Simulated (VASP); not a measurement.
# ScAu3 (Fm-3m) in VASP: a series of runs, part 2 of 2

VASP 6.6.1.

### 3 Single point, r2SCAN+D4

Contents of POSCAR:

```
ScAu3
1.0
    0.0000000000      3.3144900000      3.3144900000
    3.3144900000      0.0000000000      3.3144900000
    3.3144900000      3.3144900000      0.0000000000
Sc Au
1 3
Direct
    0.0000000000      0.0000000000      0.0000000000
    0.2650000000      0.2500000000      0.2500000000
    0.7500000000      0.7500000000      0.7500000000
    0.5000000000      0.5000000000      0.5000000000
```

Contents of INCAR.step1:

```
PREC = Accurate ; ENCUT = 520
ISMEAR = -1 ; SIGMA = 0.05
LREAL = False ; LASPH = True
NELM = 80 ; NBANDS = 30
GGA = PE ; ALGO = Normal
EDIFF = 1E-4 ; LWAVE = True
LCHARG = False
```

Contents of INCAR.step2:

```
PREC = Accurate ; ENCUT = 520
EDIFF = 1E-6 ; ISMEAR = -1
SIGMA = 0.05 ; LREAL = False
LASPH = True ; NELM = 80
ALGO = Normal ; ISIF = 2
LWAVE = False ; LCHARG = True
METAGGA = R2SCAN ; LMIXTAU = True
IVDW = 13 ; VDW_S6 = 1.0
VDW_S8 = 0.6018749 ; VDW_A1 = 0.51559235
VDW_A2 = 5.77342911 ; LELF = True
LVHAR = True ; NBANDS = 30
ISTART = 1
```

Contents of KPOINTS:

```
regular mesh
0
Gamma
  4 4 4
```

Potentials or basis: VASP PAW PBE potentials, release 64 (Sc_sv, Au).

On the command line:

```bash
cat potpaw_PBE.64/Sc_sv/POTCAR potpaw_PBE.64/Au/POTCAR > POTCAR
cp INCAR.step1 INCAR
mpirun -np 1 vasp_std > vasp.out
cp INCAR.step2 INCAR
mpirun -np 1 vasp_std > vasp.out
```

OUTCAR:

```text
PREC = Accurate
   ENCUT = 520
   EDIFF = 1E-6
   ISMEAR = -1
   LREAL = False
   LASPH = True
   NELM = 80
   ISIF = 2
   METAGGA = R2SCAN
   IVDW = 13
   ISTART = 1

 ion  position               nearest neighbor table
   1  0.000  0.000  0.000-   2 2.81   3 2.87   3 2.87   3 2.87   3 2.87   2 2.87   2 2.87   2 2.93
                             4 3.31   4 3.31   4 3.31   4 3.31   4 3.31   4 3.31
   2  0.265  0.250  0.250-   1 2.81   4 2.81   1 2.87   4 2.87   4 2.87   1 2.87   1 2.93   4 2.93
                             3 3.27   3 3.27   3 3.32   3 3.32   3 3.36   3 3.36
   3  0.750  0.750  0.750-   4 2.87   4 2.87   4 2.87   1 2.87   4 2.87   1 2.87   1 2.87   1 2.87
                             2 3.27   2 3.27   2 3.32   2 3.32   2 3.36   2 3.36
   4  0.500  0.500  0.500-   2 2.81   3 2.87   3 2.87   3 2.87   3 2.87   2 2.87   2 2.87   2 2.93
                             1 3.31   1 3.31   1 3.31   1 3.31   1 3.31   1 3.31

  LATTYP: Found a face centered cubic cell.
 ALAT       =     6.6289800000

  Lattice vectors:

 A1 = (   0.0000000000,   3.3144900000,   3.3144900000)
 A2 = (   3.3144900000,   0.0000000000,   3.3144900000)
 A3 = (   3.3144900000,   3.3144900000,   0.0000000000)

Analysis of symmetry for initial positions (statically):
=====================================================================
 Subroutine PRICEL returns:
 Original cell was already a primitive cell.

 Routine SETGRP: Setting up the symmetry group for a
 face centered cubic supercell.

 Subroutine GETGRP returns: Found  2 space group operations
 (whereof  2 operations were pure point group operations)
 out of a pool of 48 trial point group operations.

The static configuration has the point symmetry C_1h.

Analysis of symmetry for dynamics (positions and initial velocities):
=====================================================================
 Subroutine PRICEL returns:
 Original cell was already a primitive cell.

 Routine SETGRP: Setting up the symmetry group for a
 face centered cubic supercell.

 Subroutine GETGRP returns: Found  2 space group operations
 (whereof  2 operations were pure point group operations)
 out of a pool of 48 trial point group operations.

The dynamic configuration has the point symmetry C_1h.

 Subroutine INISYM returns: Found  2 space group operations
 (whereof  2 operations are pure point group operations),
 and found     1 'primitive' translations

----------------------------------------------------------------------------------------

                                     Primitive cell

  volume of cell :      72.8249

  direct lattice vectors                    reciprocal lattice vectors
     0.000000000  3.314490000  3.314490000    -0.150852771  0.150852771  0.150852771
     3.314490000  0.000000000  3.314490000     0.150852771 -0.150852771  0.150852771
     3.314490000  3.314490000  0.000000000     0.150852771  0.150852771 -0.150852771

  length of vectors
     4.687396710  4.687396710  4.687396710     0.261284663  0.261284663  0.261284663

  position of ions in fractional coordinates (direct lattice)
     0.000000000  0.000000000  0.000000000
     0.265000000  0.250000000  0.250000000
     0.750000000  0.750000000  0.750000000
     0.500000000  0.500000000  0.500000000

  ion indices of the primitive-cell ions
   primitive index   ion index
[... 30 lines left out ...]

 Following reciprocal coordinates:
            Coordinates               Weight
  0.000000  0.000000  0.000000      1.000000
  0.250000  0.000000  0.000000      2.000000
  0.000000  0.250000  0.000000      4.000000
  0.250000  0.250000  0.250000      2.000000
  0.500000  0.000000  0.000000      1.000000
  0.000000  0.500000  0.000000      2.000000
[... 16 lines left out ...]
 -0.250000  0.500000  0.250000      4.000000
  0.500000  0.250000 -0.250000      2.000000
   k-points           NKPTS =     24   k-points in BZ     NKDIM =     24   number of bands    NBANDS=     30
   number of dos      NEDOS =    301   number of ions     NIONS =      4
   total plane-waves  NPLWV =  46656
   dimension x,y,z NGX =    36 NGY =   36 NGZ =   36
   dimension x,y,z NGXF=    72 NGYF=   72 NGZF=   72
   ions per type =               1   3
   NGX,Y,Z   is equivalent  to a cutoff of  12.77, 12.77, 12.77 a.u.
   NGXF,Y,Z  is equivalent  to a cutoff of  25.54, 25.54, 25.54 a.u.
 SYSTEM =  unknown system
   PREC   = accura    normal or accurate (medium, high low for compatibility)
   ISTART =      1    job   : 0-new  1-cont  2-samecut
   ICHARG =      0    charge: 1-file 2-atom 10-const
   ISPIN  =      1    spin polarized calculation?
   LNONCOLLINEAR =      F non collinear calculations
   LSORBIT =      F    spin-orbit coupling
   LASPH  =      T    aspherical Exc in radial PAW
   ENCUT  =  520.0 eV  38.22 Ry    6.18 a.u.   8.72  8.72  8.72*2*pi/ulx,y,z
   NELM   =     80;   NELMIN=  2; NELMDL=  0     # of ELM steps
   EDIFF  = 0.1E-05   stopping-criterion for ELM
   LREAL  =      F    real-space projection
   EDIFFG = 0.1E-04   stopping-criterion for IOM
   NSW    =      0    number of steps for IOM
   IBRION =     -1    ionic relax: 0-MD 1-quasi-New 2-CG
   NFREE  =      0    steps in history (QN), initial steepest desc. (CG)
   ISIF   =      2    stress and relaxation
   ISYM   =      2    0-nonsym 1-usesym 2-fastsym
   POTIM  = 0.5000    time-step for ionic-motion
   TEBEG  =    0.0;   TEEND  =   0.0 temperature during run
   PSTRESS=    0.0 pullay stress
   NELECT =      44.0000    total number of electrons
   NUPDOWN=      -1.0000    fix difference up-down
   EMIN   =  10.00;   EMAX   =-10.00  energy-range for DOS
   EFERMI =   0.00;   METHOD = LEGACY
   ISMEAR =    -1;   SIGMA  =   0.05  broadening in eV -4-tet -1-fermi 0-gaus
   EFERMI_NEDOS =   21; number of points for ismear=-14 and -15
   IALGO  =     38    algorithm
   IMIX   =      4    mixing-type and parameters
     AMIX     =   0.40;   BMIX     =  1.00
     AMIX_MAG =   1.60;   BMIX_MAG =  1.00
  volume/ion in A,a.u.               =      18.21       122.86
  Fermi-wavevector in a.u.,A,eV,Ry     =   1.383988  2.615358 26.060912  1.915423
  Thomas-Fermi vector in A             =   2.508534
   LORBIT       =      0    0 simple, 1 ext, 2 COOP (PROOUT), +10 PAW based schemes
   METAGGA = R2SCAN    functional components
   LHFCALC =     F    Hartree Fock is set to
   AEXX    =    0.0000 exact exchange contribution
   IVDW    =    13    specifies the selected vdW correction
   LEPSILON=     F    determine dielectric tensor
   LRPA    =     F    only Hartree local field effects (RPA)
 non-spin polarized calculation
  energy-cutoff  :      520.00
  volume of cell :       72.82
 maximum number of plane-waves:      1964
 NGX is ok and might be reduce to    36
   NGX = 17   NGY = 17   NGZ = 17

 number of electron      43.9999999 magnetization

 Free energy of the ion-electron system (eV)
  ---------------------------------------------------
  ext. energy  EPLUGINS =         0.00000000
  ---------------------------------------------------
  free energy    TOTEN  =      -165.64553753 eV

  energy without entropy =     -165.61412714  energy(sigma->0) =     -165.62983233

 E-fermi :   8.2300     XC(G=0): -12.9241

 val. band max:        8.1351616594   @ k =   0.2500   0.2500   0.0000
 cond. band min:       8.2384148751   @ k =   0.2500   0.2500   0.0000
 fundamental gap:      0.1032532157
 Fermi energy:         8.2300465658

 k-point     1 :       0.0000    0.0000    0.0000
  band No.  band energies     occupation
      1     -44.1970      2.00000
      2     -21.8560      2.00000
      3     -21.8482      2.00000
      4     -21.8428      2.00000
      5      -1.1902      2.00000
      6       1.4923      2.00000
[... 781 lines left out ...]
     29      15.5618      0.00000
     30      15.6649      0.00000

------------------------ aborting loop because EDIFF is reached ----------------------------------------

  DFT-D4 for vdW energy calculation

  Edisp (eV):   -0.77221

  FORCE on cell =-STRESS in cart. coord.  units (eV):
  Direction    XX          YY          ZZ          XY          YZ          ZX
  --------------------------------------------------------------------------------------
  -------------------------------------------------------------------------------------
  Total      -0.30404    -0.32381    -0.32381    -0.04979     0.03195    -0.04979
  in kB      -6.68904    -7.12400    -7.12400    -1.09549     0.70299    -1.09549
  external pressure =       -6.98 kB  Pullay stress =        0.00 kB

 VOLUME and BASIS-vectors are now :
 -----------------------------------------------------------------------------
  energy-cutoff  :      520.00
  volume of cell :       72.82
      direct lattice vectors                 reciprocal lattice vectors
     0.000000000  3.314490000  3.314490000    -0.150852771  0.150852771  0.150852771
     3.314490000  0.000000000  3.314490000     0.150852771 -0.150852771  0.150852771
     3.314490000  3.314490000  0.000000000     0.150852771  0.150852771 -0.150852771

 POSITION                                       TOTAL-FORCE (eV/Angst)
 -----------------------------------------------------------------------------------
      0.00000      0.00000      0.00000        -0.020519      0.131926      0.131926
      1.65725      1.70696      1.70696        -0.011304     -0.226323     -0.226323
      4.97174      4.97174      4.97174         0.003575     -0.030176     -0.030176
      3.31449      3.31449      3.31449         0.028248      0.124574      0.124574
 -----------------------------------------------------------------------------------
    total drift:                               -0.001521      0.000576      0.000576

  FREE ENERGIE OF THE ION-ELECTRON SYSTEM (eV)
  ---------------------------------------------------
  free  energy   TOTEN  =      -166.4177444639 eV

  energy  without entropy=     -166.3863340679  energy(sigma->0) =     -166.40203927
```

Wall time 2.9 min (1 thread of Intel Xeon Platinum 8488C (Sapphire Rapids), shared host); peak memory 0.24 GiB.

Results:

| Item | Value |
| --- | --- |
| Free energy | -166.4177 eV |
| Pressure | -0.7 GPa |
| Largest force | 0.320 eV/Å |
| Band gap on the k mesh | none (metal or under the smearing width) |
| Dispersion energy per atom | -0.193 eV |

Forces on the atoms (eV/Å):
```
Sc  -0.021  0.132  0.132
Au  -0.011 -0.226 -0.226
Au   0.004 -0.030 -0.030
Au   0.028  0.125  0.125
```

Levels at points of the mesh, in eV from the Fermi level:
```
           k point  band 20  band 21  band 22  band 23  band 24  band 25
(0.00, 0.00, 0.00)    -3.45     0.93     0.97     1.02     2.03     2.37
(0.50, 0.00, 0.00)    -3.19    -2.53     0.50     0.58     1.91     1.99
(0.00, 0.50, 0.00)    -3.14    -2.48     0.43     0.56     1.90     1.96
(0.50, 0.50, 0.50)    -3.12    -2.43     0.42     0.49     1.88     1.94
(0.50, 0.50, 0.00)    -2.67    -2.61    -0.48    -0.47    -0.45     2.00
(0.00, 0.50, 0.50)    -2.66    -2.63    -0.48    -0.47    -0.44     1.99
```

Caveat: the k mesh is coarse (spacing up to 0.41 Å⁻¹), so the values aren't converged; the PAW data sets were made with another functional, which shifts forces and pressure a little; pairwise dispersion overbinds metals, which lowers pressure and volume.

### 4 Single point, r2SCAN+D4

POSCAR: that of step 3 with these lines changed.

```diff
@@ -9,3 +9,3 @@
     0.0000000000      0.0000000000      0.0000000000
-    0.2650000000      0.2500000000      0.2500000000
+    0.2800000000      0.2500000000      0.2500000000
     0.7500000000      0.7500000000      0.7500000000
```

Contents of INCAR.step1:

```
SYSTEM = ScAu3
  PREC = Accurate
  ENCUT = 520
  ISMEAR = -1
  SIGMA = 0.05
  LREAL = .False.
  LASPH = .True.
  NELM = 80
  NBANDS = 30
  GGA = PE
  ALGO = Normal
  EDIFF = 1E-4
  LWAVE = .True.
  LCHARG = .False.
```

Contents of INCAR.step2:

```
SYSTEM = ScAu3
  PREC = Accurate
  ENCUT = 520
  EDIFF = 1E-6
  ISMEAR = -1
  SIGMA = 0.05
  LREAL = .False.
  LASPH = .True.
  NELM = 80
  ALGO = Normal
  ISIF = 2
  LWAVE = .False.
  LCHARG = .False.
  METAGGA = R2SCAN
  LMIXTAU = .True.
  IVDW = 13
  VDW_S6 = 1.0
  VDW_S8 = 0.6018749
  VDW_A1 = 0.51559235
  VDW_A2 = 5.77342911
  NBANDS = 30
  ISTART = 1
```

Contents of KPOINTS:

```
Automatic mesh
0
Gamma
  4 4 4
  0 0 0
```

On the command line:

```bash
cat potpaw_PBE.64/Sc_sv/POTCAR potpaw_PBE.64/Au/POTCAR > POTCAR
cp INCAR.step1 INCAR
mpirun -np 1 vasp_std > vasp.out
cp INCAR.step2 INCAR
mpirun -np 1 vasp_std > vasp.out
```

Wall time 3 min (1 thread of Intel Xeon Platinum 8488C (Sapphire Rapids), shared host); peak memory 0.24 GiB.

It converged, with:

```yaml
Free_energy: -166.3831 eV
Pressure: -0.4 GPa
Largest_force: 0.676 eV/Å
Band_gap_on_the_k_mesh: none (metal or under the smearing width)
Dispersion_energy_per_atom: -0.193 eV
```

Forces on the atoms (eV/Å):
```
Sc  -0.081  0.270  0.270
Au  -0.040 -0.477 -0.477
Au   0.007 -0.054 -0.054
Au   0.114  0.261  0.261
```

Stress tensor (GPa, compression positive):
```
-0.25 -0.19 -0.19
-0.19 -0.41  0.32
-0.19  0.32 -0.41
```

Levels at points of the mesh, in eV from the Fermi level:
```
           k point  band 19  band 20  band 21  band 22  band 23  band 24  band 25  band 26
(0.00, 0.00, 0.00)    -3.46    -3.45     0.89     0.96     1.07     2.05     2.35     2.37
(0.50, 0.00, 0.00)    -3.25    -3.21    -2.58     0.50     0.66     1.93     2.02     2.03
(0.00, 0.50, 0.00)    -3.24    -3.10    -2.48     0.36     0.62     1.91     1.96     1.98
(0.50, 0.50, 0.50)    -3.17    -3.05    -2.37     0.34     0.48     1.87     1.91     1.93
(0.50, 0.50, 0.00)    -3.20    -2.70    -2.60    -0.47    -0.46    -0.41     1.99     2.07
(0.00, 0.50, 0.50)    -3.15    -2.67    -2.64    -0.47    -0.47    -0.38     1.98     2.11
```

Caveat: the k mesh is coarse (spacing up to 0.41 Å⁻¹), so the values aren't converged; the PAW data sets were made with another functional, which shifts forces and pressure a little; pairwise dispersion overbinds metals, which lowers pressure and volume. The run has no spin-orbit coupling, so splittings on Au are missing.

### 5 Single point, r2SCAN+D4

POSCAR: that of step 4 with these lines changed.

```diff
@@ -9,3 +9,3 @@
     0.0000000000      0.0000000000      0.0000000000
-    0.2800000000      0.2500000000      0.2500000000
+    0.2950000000      0.2500000000      0.2500000000
     0.7500000000      0.7500000000      0.7500000000
```

Contents of INCAR.step1:

```
PREC     = Accurate       # precision mode
ENCUT    = 520            # plane-wave cutoff, eV
ISMEAR   = -1             # smearing method
SIGMA    = 0.05           # smearing width, eV
LREAL    = False          # projectors in reciprocal space
LASPH    = True           # aspherical terms in the spheres
NELM     = 80             # most SCF steps
NBANDS   = 30             # bands
GGA      = PE             # functional
ALGO     = Normal         # electronic algorithm
EDIFF    = 1E-4           # SCF threshold, eV
LWAVE    = True           # write WAVECAR
LCHARG   = False          # write CHGCAR
```

Contents of INCAR.step2:

```
PREC     = Accurate       # precision mode
ENCUT    = 520            # plane-wave cutoff, eV
EDIFF    = 1E-7           # SCF threshold, eV
ISMEAR   = -1             # smearing method
SIGMA    = 0.05           # smearing width, eV
LREAL    = False          # projectors in reciprocal space
LASPH    = True           # aspherical terms in the spheres
NELM     = 80             # most SCF steps
ALGO     = Normal         # electronic algorithm
ISIF     = 2              # what is computed and relaxed
LWAVE    = False          # write WAVECAR
LCHARG   = False          # write CHGCAR
METAGGA  = R2SCAN         # meta-GGA
LMIXTAU  = True         
IVDW     = 13             # dispersion correction
VDW_S6   = 1.0          
VDW_S8   = 0.6018749    
VDW_A1   = 0.51559235   
VDW_A2   = 5.77342911   
NBANDS   = 30             # bands
ISTART   = 1
```

Contents of KPOINTS:

```
Automatic mesh
0
Gamma
  4 4 4
```

On the command line:

```bash
cat potpaw_PBE.64/Sc_sv/POTCAR potpaw_PBE.64/Au/POTCAR > POTCAR
cp INCAR.step1 INCAR
mpirun -np 1 vasp_std > vasp.out
cp INCAR.step2 INCAR
mpirun -np 1 vasp_std > vasp.out
```

Run time: 2.8 min. Hardware: 1 thread of Intel Xeon Platinum 8488C (Sapphire Rapids), shared host; peak memory 0.24 GiB.

Results (log left out):

```
Free energy                : -166.3213 eV
Pressure                   : 0.3 GPa
Largest force              : 1.100 eV/Å
Band gap on the k mesh     : none (metal or under the smearing width)
Dispersion energy per atom : -0.193 eV
```

Forces in eV/Å, atoms in the order of the input:
```
Sc  -0.185  0.419  0.419
Au  -0.081 -0.775 -0.775
Au   0.004 -0.063 -0.063
Au   0.263  0.419  0.419
```

Stress tensor (GPa, compression positive):
```
 0.51 -0.20 -0.20
-0.20  0.16  0.78
-0.20  0.78  0.16
```

Levels at points of the mesh, in eV from the Fermi level:
| k point | band 20 | band 21 | band 22 | band 23 | band 24 | band 25 |
| --- | --- | --- | --- | --- | --- | --- |
| (0.00, 0.00, 0.00) | -3.45 | 0.84 | 0.95 | 1.11 | 2.07 | 2.33 |
| (0.50, 0.00, 0.00) | -3.23 | -2.62 | 0.49 | 0.74 | 1.96 | 2.05 |
| (0.00, 0.50, 0.00) | -3.06 | -2.47 | 0.29 | 0.67 | 1.93 | 1.95 |
| (0.50, 0.50, 0.50) | -2.98 | -2.31 | 0.27 | 0.46 | 1.86 | 1.88 |
| (0.50, 0.50, 0.00) | -2.74 | -2.58 | -0.47 | -0.44 | -0.35 | 1.99 |
| (0.00, 0.50, 0.50) | -2.71 | -2.63 | -0.47 | -0.45 | -0.30 | 1.98 |

Caveat: the k mesh is coarse (spacing up to 0.41 Å⁻¹), so the values aren't converged; the PAW data sets were made with another functional, which shifts forces and pressure a little; pairwise dispersion overbinds metals, which lowers pressure and volume. The run has no spin-orbit coupling, so splittings on Au are missing.
